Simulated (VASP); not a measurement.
Write the native input for VASP 6.6.1 that does the following.

```
Task                   : md scan
Functional             : LDA
Potentials or basis    : VASP PAW LDA potentials, release 64 (Br, K_pv)
Cutoff                 : 250 eV
k mesh                 : 3 × 3 × 3
Occupations            : gaussian, width 0.03 eV
Spin                   : no spin polarisation
Mode name              : optical mode at Gamma along [111]
Step ang               : 0.04
Start ang              : -0.16
Mode mass amu          : 26.2525
Ladder                 : scan
Ladder role            : point
Ladder axis            : EDIFF
Ladder value           : 1e-06
Further INCAR settings : ALGO = Normal; EDIFF = 1e-06; ISYM = 0; IBRION = 0; POTIM = 1; NSW = 9
```

The structure of KBr lies in POSCAR:

```
KBr
1.0
    0.0000000000      3.3000000000      3.3000000000
    3.3000000000      0.0000000000      3.3000000000
    3.3000000000      3.3000000000      0.0000000000
Br K
1 1
Direct
    0.4954014815      0.4954014815      0.4954014815
    0.0093978517      0.0093978517      0.0093978517

    0.0075875555   0.0075875555   0.0075875555
   -0.0155064552  -0.0155064552  -0.0155064552
```

The input as run:

INCAR

```
ALGO     = Normal         # electronic algorithm
EDIFF    = 1E-6           # SCF threshold, eV
ENCUT    = 250            # plane-wave cutoff, eV
GGA      = CA             # functional
IBRION   = 0              # ionic algorithm
ISMEAR   = 0              # smearing method
ISYM     = 0            
KPAR     = 2            
LASPH    = True           # aspherical terms in the spheres
LCHARG   = False          # write CHGCAR
LREAL    = False          # projectors in reciprocal space
LWAVE    = False          # write WAVECAR
NELMIN   = 4            
NSW      = 9              # ionic steps
POTIM    = 1              # step
PREC     = Accurate       # precision mode
SIGMA    = 0.03           # smearing width, eV
SMASS    = -2
```

KPOINTS

```
Automatic mesh
0
Gamma
  3 3 3
  0 0 0
```

Potentials or basis: VASP PAW LDA potentials, release 64 (Br, K_pv).

Launch:

```console
$ cat potpaw_LDA.64/Br/POTCAR potpaw_LDA.64/K_pv/POTCAR > POTCAR
$ mpirun -np 2 vasp_std > vasp.out
```

Wall time 7.1 s on 2 MPI ranks on Intel(R) Xeon(R) Platinum 8259CL CPU @ 2.50GHz (Skylake/Cascade Lake), on a shared host, peak memory 0.13 GiB a rank.
